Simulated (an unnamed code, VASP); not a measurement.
# Cross-check of Sn between VASP and the unnamed code, part 2 of 4

One calculation is typed for both programs; each brings its own data sets. How far apart do they land? Of the first pair: The structure shown is the end of the unnamed-code relaxation below.

VASP 6.6.1 and the unnamed code.

So far: Set-up; the unnamed code: relaxation, PBEsol.

### 3. VASP: single point, PBEsol, cell relaxed in part, pair 1

Level of this step: PBEsol; plane waves and PAW (Sn_d) (VASP).

The same cell, functional, mesh and smearing now go to VASP, with its own data sets.

Lines of VASP's logs that name or quote its potential files are left out.

INCAR reads:

```
SYSTEM = Sn
PREC = Accurate
ENCUT = 500
EDIFF = 1E-06
NELM = 120
ISMEAR = 0
SIGMA = 0.015
LREAL = .FALSE.
ALGO = Normal
GGA = PS
NBANDS = 20
LORBIT = 11
LWAVE = .FALSE.
LCHARG = .FALSE.
ISIF = 2
ISYM = 2
LASPH = .TRUE.
GGA_COMPAT = .FALSE.
KPAR = 2
```

POSCAR reads:

```
Sn
1.0
   -0.0351249006      3.2672389724      3.2672389724
    3.2672389724     -0.0351249006      3.2672389724
    3.2672389724      3.2672389724     -0.0351249006
Sn
2
Direct
    0.4990869403      0.4990869403      0.4990869403
    0.7509130597      0.7509130597      0.7509130597
```

KPOINTS reads:

```
Points of the shifted mesh
1728
Reciprocal
 0.0416666667  0.0416666667  0.0416666667 1
 0.0416666667  0.0416666667  0.1250000000 1
 0.0416666667  0.0416666667  0.2083333333 1
 0.0416666667  0.0416666667  0.2916666667 1
 0.0416666667  0.0416666667  0.3750000000 1
 0.0416666667  0.0416666667  0.4583333333 1
 0.0416666667  0.0416666667  0.5416666667 1
 0.0416666667  0.0416666667  0.6250000000 1
 0.0416666667  0.0416666667  0.7083333333 1
 0.0416666667  0.0416666667  0.7916666667 1
 0.0416666667  0.0416666667  0.8750000000 1
 0.0416666667  0.0416666667  0.9583333333 1
 0.0416666667  0.1250000000  0.0416666667 1
 0.0416666667  0.1250000000  0.1250000000 1
 0.0416666667  0.1250000000  0.2083333333 1
 0.0416666667  0.1250000000  0.2916666667 1
 0.0416666667  0.1250000000  0.3750000000 1
 0.0416666667  0.1250000000  0.4583333333 1
 0.0416666667  0.1250000000  0.5416666667 1
 0.0416666667  0.1250000000  0.6250000000 1
 0.0416666667  0.1250000000  0.7083333333 1
 0.0416666667  0.1250000000  0.7916666667 1
 0.0416666667  0.1250000000  0.8750000000 1
 0.0416666667  0.1250000000  0.9583333333 1
 0.0416666667  0.2083333333  0.0416666667 1
 0.0416666667  0.2083333333  0.1250000000 1
 0.0416666667  0.2083333333  0.2083333333 1
 0.0416666667  0.2083333333  0.2916666667 1
 0.0416666667  0.2083333333  0.3750000000 1
 0.0416666667  0.2083333333  0.4583333333 1
 0.0416666667  0.2083333333  0.5416666667 1
 0.0416666667  0.2083333333  0.6250000000 1
 0.0416666667  0.2083333333  0.7083333333 1
 0.0416666667  0.2083333333  0.7916666667 1
 0.0416666667  0.2083333333  0.8750000000 1
 0.0416666667  0.2083333333  0.9583333333 1
 0.0416666667  0.2916666667  0.0416666667 1
 0.0416666667  0.2916666667  0.1250000000 1
 0.0416666667  0.2916666667  0.2083333333 1
 0.0416666667  0.2916666667  0.2916666667 1
 0.0416666667  0.2916666667  0.3750000000 1
 0.0416666667  0.2916666667  0.4583333333 1
 0.0416666667  0.2916666667  0.5416666667 1
 0.0416666667  0.2916666667  0.6250000000 1
 0.0416666667  0.2916666667  0.7083333333 1
 0.0416666667  0.2916666667  0.7916666667 1
 0.0416666667  0.2916666667  0.8750000000 1
 0.0416666667  0.2916666667  0.9583333333 1
 0.0416666667  0.3750000000  0.0416666667 1
 0.0416666667  0.3750000000  0.1250000000 1
 0.0416666667  0.3750000000  0.2083333333 1
 0.0416666667  0.3750000000  0.2916666667 1
 0.0416666667  0.3750000000  0.3750000000 1
 0.0416666667  0.3750000000  0.4583333333 1
 0.0416666667  0.3750000000  0.5416666667 1
 0.0416666667  0.3750000000  0.6250000000 1
 0.0416666667  0.3750000000  0.7083333333 1
 0.0416666667  0.3750000000  0.7916666667 1
 0.0416666667  0.3750000000  0.8750000000 1
 0.0416666667  0.3750000000  0.9583333333 1
 0.0416666667  0.4583333333  0.0416666667 1
 0.0416666667  0.4583333333  0.1250000000 1
 0.0416666667  0.4583333333  0.2083333333 1
 0.0416666667  0.4583333333  0.2916666667 1
 0.0416666667  0.4583333333  0.3750000000 1
 0.0416666667  0.4583333333  0.4583333333 1
 0.0416666667  0.4583333333  0.5416666667 1
 0.0416666667  0.4583333333  0.6250000000 1
 0.0416666667  0.4583333333  0.7083333333 1
 0.0416666667  0.4583333333  0.7916666667 1
 0.0416666667  0.4583333333  0.8750000000 1
 0.0416666667  0.4583333333  0.9583333333 1
 0.0416666667  0.5416666667  0.0416666667 1
 0.0416666667  0.5416666667  0.1250000000 1
 0.0416666667  0.5416666667  0.2083333333 1
 0.0416666667  0.5416666667  0.2916666667 1
 0.0416666667  0.5416666667  0.3750000000 1
 0.0416666667  0.5416666667  0.4583333333 1
 0.0416666667  0.5416666667  0.5416666667 1
 0.0416666667  0.5416666667  0.6250000000 1
 0.0416666667  0.5416666667  0.7083333333 1
 0.0416666667  0.5416666667  0.7916666667 1
 0.0416666667  0.5416666667  0.8750000000 1
 0.0416666667  0.5416666667  0.9583333333 1
 0.0416666667  0.6250000000  0.0416666667 1
 0.0416666667  0.6250000000  0.1250000000 1
 0.0416666667  0.6250000000  0.2083333333 1
 0.0416666667  0.6250000000  0.2916666667 1
 0.0416666667  0.6250000000  0.3750000000 1
 0.0416666667  0.6250000000  0.4583333333 1
 0.0416666667  0.6250000000  0.5416666667 1
 0.0416666667  0.6250000000  0.6250000000 1
 0.0416666667  0.6250000000  0.7083333333 1
 0.0416666667  0.6250000000  0.7916666667 1
 0.0416666667  0.6250000000  0.8750000000 1
 0.0416666667  0.6250000000  0.9583333333 1
 0.0416666667  0.7083333333  0.0416666667 1
 0.0416666667  0.7083333333  0.1250000000 1
 0.0416666667  0.7083333333  0.2083333333 1
 0.0416666667  0.7083333333  0.2916666667 1
 0.0416666667  0.7083333333  0.3750000000 1
 0.0416666667  0.7083333333  0.4583333333 1
 0.0416666667  0.7083333333  0.5416666667 1
 0.0416666667  0.7083333333  0.6250000000 1
 0.0416666667  0.7083333333  0.7083333333 1
 0.0416666667  0.7083333333  0.7916666667 1
 0.0416666667  0.7083333333  0.8750000000 1
 0.0416666667  0.7083333333  0.9583333333 1
 0.0416666667  0.7916666667  0.0416666667 1
 0.0416666667  0.7916666667  0.1250000000 1
 0.0416666667  0.7916666667  0.2083333333 1
 0.0416666667  0.7916666667  0.2916666667 1
[... 1390 lines left out ...]
 0.8750000000  0.4583333333  0.1250000000 1
 0.8750000000  0.4583333333  0.2083333333 1
 0.8750000000  0.4583333333  0.2916666667 1
 0.8750000000  0.4583333333  0.3750000000 1
 0.8750000000  0.4583333333  0.4583333333 1
 0.8750000000  0.4583333333  0.5416666667 1
 0.8750000000  0.4583333333  0.6250000000 1
 0.8750000000  0.4583333333  0.7083333333 1
 0.8750000000  0.4583333333  0.7916666667 1
 0.8750000000  0.4583333333  0.8750000000 1
 0.8750000000  0.4583333333  0.9583333333 1
 0.8750000000  0.5416666667  0.0416666667 1
 0.8750000000  0.5416666667  0.1250000000 1
 0.8750000000  0.5416666667  0.2083333333 1
 0.8750000000  0.5416666667  0.2916666667 1
 0.8750000000  0.5416666667  0.3750000000 1
 0.8750000000  0.5416666667  0.4583333333 1
 0.8750000000  0.5416666667  0.5416666667 1
 0.8750000000  0.5416666667  0.6250000000 1
 0.8750000000  0.5416666667  0.7083333333 1
 0.8750000000  0.5416666667  0.7916666667 1
 0.8750000000  0.5416666667  0.8750000000 1
 0.8750000000  0.5416666667  0.9583333333 1
 0.8750000000  0.6250000000  0.0416666667 1
 0.8750000000  0.6250000000  0.1250000000 1
 0.8750000000  0.6250000000  0.2083333333 1
 0.8750000000  0.6250000000  0.2916666667 1
 0.8750000000  0.6250000000  0.3750000000 1
 0.8750000000  0.6250000000  0.4583333333 1
 0.8750000000  0.6250000000  0.5416666667 1
 0.8750000000  0.6250000000  0.6250000000 1
 0.8750000000  0.6250000000  0.7083333333 1
 0.8750000000  0.6250000000  0.7916666667 1
 0.8750000000  0.6250000000  0.8750000000 1
 0.8750000000  0.6250000000  0.9583333333 1
 0.8750000000  0.7083333333  0.0416666667 1
 0.8750000000  0.7083333333  0.1250000000 1
 0.8750000000  0.7083333333  0.2083333333 1
 0.8750000000  0.7083333333  0.2916666667 1
 0.8750000000  0.7083333333  0.3750000000 1
 0.8750000000  0.7083333333  0.4583333333 1
 0.8750000000  0.7083333333  0.5416666667 1
 0.8750000000  0.7083333333  0.6250000000 1
 0.8750000000  0.7083333333  0.7083333333 1
 0.8750000000  0.7083333333  0.7916666667 1
 0.8750000000  0.7083333333  0.8750000000 1
 0.8750000000  0.7083333333  0.9583333333 1
 0.8750000000  0.7916666667  0.0416666667 1
 0.8750000000  0.7916666667  0.1250000000 1
 0.8750000000  0.7916666667  0.2083333333 1
 0.8750000000  0.7916666667  0.2916666667 1
 0.8750000000  0.7916666667  0.3750000000 1
 0.8750000000  0.7916666667  0.4583333333 1
 0.8750000000  0.7916666667  0.5416666667 1
 0.8750000000  0.7916666667  0.6250000000 1
 0.8750000000  0.7916666667  0.7083333333 1
 0.8750000000  0.7916666667  0.7916666667 1
 0.8750000000  0.7916666667  0.8750000000 1
 0.8750000000  0.7916666667  0.9583333333 1
 0.8750000000  0.8750000000  0.0416666667 1
 0.8750000000  0.8750000000  0.1250000000 1
 0.8750000000  0.8750000000  0.2083333333 1
 0.8750000000  0.8750000000  0.2916666667 1
 0.8750000000  0.8750000000  0.3750000000 1
 0.8750000000  0.8750000000  0.4583333333 1
 0.8750000000  0.8750000000  0.5416666667 1
 0.8750000000  0.8750000000  0.6250000000 1
 0.8750000000  0.8750000000  0.7083333333 1
 0.8750000000  0.8750000000  0.7916666667 1
 0.8750000000  0.8750000000  0.8750000000 1
 0.8750000000  0.8750000000  0.9583333333 1
 0.8750000000  0.9583333333  0.0416666667 1
 0.8750000000  0.9583333333  0.1250000000 1
 0.8750000000  0.9583333333  0.2083333333 1
 0.8750000000  0.9583333333  0.2916666667 1
 0.8750000000  0.9583333333  0.3750000000 1
 0.8750000000  0.9583333333  0.4583333333 1
 0.8750000000  0.9583333333  0.5416666667 1
 0.8750000000  0.9583333333  0.6250000000 1
 0.8750000000  0.9583333333  0.7083333333 1
 0.8750000000  0.9583333333  0.7916666667 1
 0.8750000000  0.9583333333  0.8750000000 1
 0.8750000000  0.9583333333  0.9583333333 1
 0.9583333333  0.0416666667  0.0416666667 1
 0.9583333333  0.0416666667  0.1250000000 1
 0.9583333333  0.0416666667  0.2083333333 1
 0.9583333333  0.0416666667  0.2916666667 1
 0.9583333333  0.0416666667  0.3750000000 1
 0.9583333333  0.0416666667  0.4583333333 1
 0.9583333333  0.0416666667  0.5416666667 1
 0.9583333333  0.0416666667  0.6250000000 1
 0.9583333333  0.0416666667  0.7083333333 1
 0.9583333333  0.0416666667  0.7916666667 1
 0.9583333333  0.0416666667  0.8750000000 1
 0.9583333333  0.0416666667  0.9583333333 1
 0.9583333333  0.1250000000  0.0416666667 1
 0.9583333333  0.1250000000  0.1250000000 1
 0.9583333333  0.1250000000  0.2083333333 1
 0.9583333333  0.1250000000  0.2916666667 1
 0.9583333333  0.1250000000  0.3750000000 1
 0.9583333333  0.1250000000  0.4583333333 1
 0.9583333333  0.1250000000  0.5416666667 1
 0.9583333333  0.1250000000  0.6250000000 1
 0.9583333333  0.1250000000  0.7083333333 1
 0.9583333333  0.1250000000  0.7916666667 1
 0.9583333333  0.1250000000  0.8750000000 1
 0.9583333333  0.1250000000  0.9583333333 1
 0.9583333333  0.2083333333  0.0416666667 1
 0.9583333333  0.2083333333  0.1250000000 1
 0.9583333333  0.2083333333  0.2083333333 1
 0.9583333333  0.2083333333  0.2916666667 1
 0.9583333333  0.2083333333  0.3750000000 1
 0.9583333333  0.2083333333  0.4583333333 1
 0.9583333333  0.2083333333  0.5416666667 1
 0.9583333333  0.2083333333  0.6250000000 1
 0.9583333333  0.2083333333  0.7083333333 1
 0.9583333333  0.2083333333  0.7916666667 1
 0.9583333333  0.2083333333  0.8750000000 1
 0.9583333333  0.2083333333  0.9583333333 1
 0.9583333333  0.2916666667  0.0416666667 1
 0.9583333333  0.2916666667  0.1250000000 1
 0.9583333333  0.2916666667  0.2083333333 1
 0.9583333333  0.2916666667  0.2916666667 1
 0.9583333333  0.2916666667  0.3750000000 1
 0.9583333333  0.2916666667  0.4583333333 1
 0.9583333333  0.2916666667  0.5416666667 1
 0.9583333333  0.2916666667  0.6250000000 1
 0.9583333333  0.2916666667  0.7083333333 1
 0.9583333333  0.2916666667  0.7916666667 1
 0.9583333333  0.2916666667  0.8750000000 1
 0.9583333333  0.2916666667  0.9583333333 1
 0.9583333333  0.3750000000  0.0416666667 1
 0.9583333333  0.3750000000  0.1250000000 1
 0.9583333333  0.3750000000  0.2083333333 1
 0.9583333333  0.3750000000  0.2916666667 1
 0.9583333333  0.3750000000  0.3750000000 1
 0.9583333333  0.3750000000  0.4583333333 1
 0.9583333333  0.3750000000  0.5416666667 1
 0.9583333333  0.3750000000  0.6250000000 1
 0.9583333333  0.3750000000  0.7083333333 1
 0.9583333333  0.3750000000  0.7916666667 1
 0.9583333333  0.3750000000  0.8750000000 1
 0.9583333333  0.3750000000  0.9583333333 1
 0.9583333333  0.4583333333  0.0416666667 1
 0.9583333333  0.4583333333  0.1250000000 1
 0.9583333333  0.4583333333  0.2083333333 1
 0.9583333333  0.4583333333  0.2916666667 1
 0.9583333333  0.4583333333  0.3750000000 1
 0.9583333333  0.4583333333  0.4583333333 1
 0.9583333333  0.4583333333  0.5416666667 1
 0.9583333333  0.4583333333  0.6250000000 1
 0.9583333333  0.4583333333  0.7083333333 1
 0.9583333333  0.4583333333  0.7916666667 1
 0.9583333333  0.4583333333  0.8750000000 1
 0.9583333333  0.4583333333  0.9583333333 1
 0.9583333333  0.5416666667  0.0416666667 1
 0.9583333333  0.5416666667  0.1250000000 1
 0.9583333333  0.5416666667  0.2083333333 1
 0.9583333333  0.5416666667  0.2916666667 1
 0.9583333333  0.5416666667  0.3750000000 1
 0.9583333333  0.5416666667  0.4583333333 1
 0.9583333333  0.5416666667  0.5416666667 1
 0.9583333333  0.5416666667  0.6250000000 1
 0.9583333333  0.5416666667  0.7083333333 1
 0.9583333333  0.5416666667  0.7916666667 1
 0.9583333333  0.5416666667  0.8750000000 1
 0.9583333333  0.5416666667  0.9583333333 1
 0.9583333333  0.6250000000  0.0416666667 1
 0.9583333333  0.6250000000  0.1250000000 1
 0.9583333333  0.6250000000  0.2083333333 1
 0.9583333333  0.6250000000  0.2916666667 1
 0.9583333333  0.6250000000  0.3750000000 1
 0.9583333333  0.6250000000  0.4583333333 1
 0.9583333333  0.6250000000  0.5416666667 1
 0.9583333333  0.6250000000  0.6250000000 1
 0.9583333333  0.6250000000  0.7083333333 1
 0.9583333333  0.6250000000  0.7916666667 1
 0.9583333333  0.6250000000  0.8750000000 1
 0.9583333333  0.6250000000  0.9583333333 1
 0.9583333333  0.7083333333  0.0416666667 1
 0.9583333333  0.7083333333  0.1250000000 1
 0.9583333333  0.7083333333  0.2083333333 1
 0.9583333333  0.7083333333  0.2916666667 1
 0.9583333333  0.7083333333  0.3750000000 1
 0.9583333333  0.7083333333  0.4583333333 1
 0.9583333333  0.7083333333  0.5416666667 1
 0.9583333333  0.7083333333  0.6250000000 1
 0.9583333333  0.7083333333  0.7083333333 1
 0.9583333333  0.7083333333  0.7916666667 1
 0.9583333333  0.7083333333  0.8750000000 1
 0.9583333333  0.7083333333  0.9583333333 1
 0.9583333333  0.7916666667  0.0416666667 1
 0.9583333333  0.7916666667  0.1250000000 1
 0.9583333333  0.7916666667  0.2083333333 1
 0.9583333333  0.7916666667  0.2916666667 1
 0.9583333333  0.7916666667  0.3750000000 1
 0.9583333333  0.7916666667  0.4583333333 1
 0.9583333333  0.7916666667  0.5416666667 1
 0.9583333333  0.7916666667  0.6250000000 1
 0.9583333333  0.7916666667  0.7083333333 1
 0.9583333333  0.7916666667  0.7916666667 1
 0.9583333333  0.7916666667  0.8750000000 1
 0.9583333333  0.7916666667  0.9583333333 1
 0.9583333333  0.8750000000  0.0416666667 1
 0.9583333333  0.8750000000  0.1250000000 1
 0.9583333333  0.8750000000  0.2083333333 1
 0.9583333333  0.8750000000  0.2916666667 1
 0.9583333333  0.8750000000  0.3750000000 1
 0.9583333333  0.8750000000  0.4583333333 1
 0.9583333333  0.8750000000  0.5416666667 1
 0.9583333333  0.8750000000  0.6250000000 1
 0.9583333333  0.8750000000  0.7083333333 1
 0.9583333333  0.8750000000  0.7916666667 1
 0.9583333333  0.8750000000  0.8750000000 1
 0.9583333333  0.8750000000  0.9583333333 1
 0.9583333333  0.9583333333  0.0416666667 1
 0.9583333333  0.9583333333  0.1250000000 1
 0.9583333333  0.9583333333  0.2083333333 1
 0.9583333333  0.9583333333  0.2916666667 1
 0.9583333333  0.9583333333  0.3750000000 1
 0.9583333333  0.9583333333  0.4583333333 1
 0.9583333333  0.9583333333  0.5416666667 1
 0.9583333333  0.9583333333  0.6250000000 1
 0.9583333333  0.9583333333  0.7083333333 1
 0.9583333333  0.9583333333  0.7916666667 1
 0.9583333333  0.9583333333  0.8750000000 1
 0.9583333333  0.9583333333  0.9583333333 1
```

Potentials, in the order of the species: Sn_d (PBE family, release 64).

Command:

```console
$ mpirun -np 2 vasp_std
```

The program printed:

```text
[banner, memory and clock lines left out]
running    2 mpi-ranks, on    1 nodes
 distrk:  each k-point on    1 cores,    2 groups
 distr:  one band on    1 cores,    1 groups

 POSCAR found type information on POSCAR Sn
 POSCAR found :  1 types and       2 ions
|                                                                             |
|               ----> ADVICE to this user running VASP <----                  |
|                                                                             |
|     You enforced a specific xc type in the INCAR file but a different       |
|     [... a line on the potential file left out ...]
|     I HOPE YOU KNOW WHAT YOU ARE DOING!                                     |
|                                                                             |

 LDA part: xc-table for (Slater+PW92), standard interpolation
 POSCAR, INCAR and KPOINTS ok, starting setup
 FFT: planning ... GRIDC
 FFT: planning ... GRID_SOFT
 FFT: planning ... GRID
 WAVECAR not read
 entering main loop
       N       E                     dE             d eps       ncg     rms          rms(c)
DAV:   1     0.220364581598E+03    0.22036E+03   -0.14748E+04 69516   0.196E+03
DAV:   2     0.147085776137E+02   -0.20566E+03   -0.20195E+03 69276   0.437E+02
DAV:   3    -0.780896059818E+01   -0.22518E+02   -0.22374E+02 79224   0.141E+02
DAV:   4    -0.853233410575E+01   -0.72337E+00   -0.72295E+00 78408   0.286E+01
DAV:   5    -0.855747527821E+01   -0.25141E-01   -0.25141E-01 94796   0.521E+00    0.310E+00
DAV:   6    -0.849247595867E+01    0.64999E-01   -0.42879E-02 93280   0.275E+00    0.176E+00
DAV:   7    -0.846119567043E+01    0.31280E-01   -0.51590E-02 78248   0.259E+00    0.165E-01
DAV:   8    -0.846210138691E+01   -0.90572E-03   -0.70075E-03 75860   0.102E+00    0.533E-02
DAV:   9    -0.846236633125E+01   -0.26494E-03   -0.35275E-04 83424   0.141E-01    0.118E-02
DAV:  10    -0.846238080387E+01   -0.14473E-04   -0.23343E-05 83384   0.432E-02    0.531E-03
DAV:  11    -0.846238268637E+01   -0.18825E-05   -0.30335E-06 59948   0.125E-02    0.951E-04
DAV:  12    -0.846238262571E+01    0.60667E-07   -0.30970E-07 49516   0.715E-03
   1 F= -.84623826E+01 E0= -.84623820E+01  d E =-.130342E-05
```

Hardware: 2 MPI ranks of Intel Xeon Platinum 8259CL at 2.50GHz (Skylake/Cascade Lake), shared host.

(Part 2 of 4 ends here.)

[Lines on the potential files, build, host, timing and source positions are cut from VASP's logs without a mark.]

[Logs are printed without paths, hosts, clocks, repeated set-up lines and the standing remarks that a program may print on its own settings, such as how far it seeks lower states.]

[Hosts, paths, dates, database ids (printed as entryN), source tags and the programs' standing remarks are cut or masked in the printed files.]

[VASP runs that did not converge can be left out without a line of their own.]
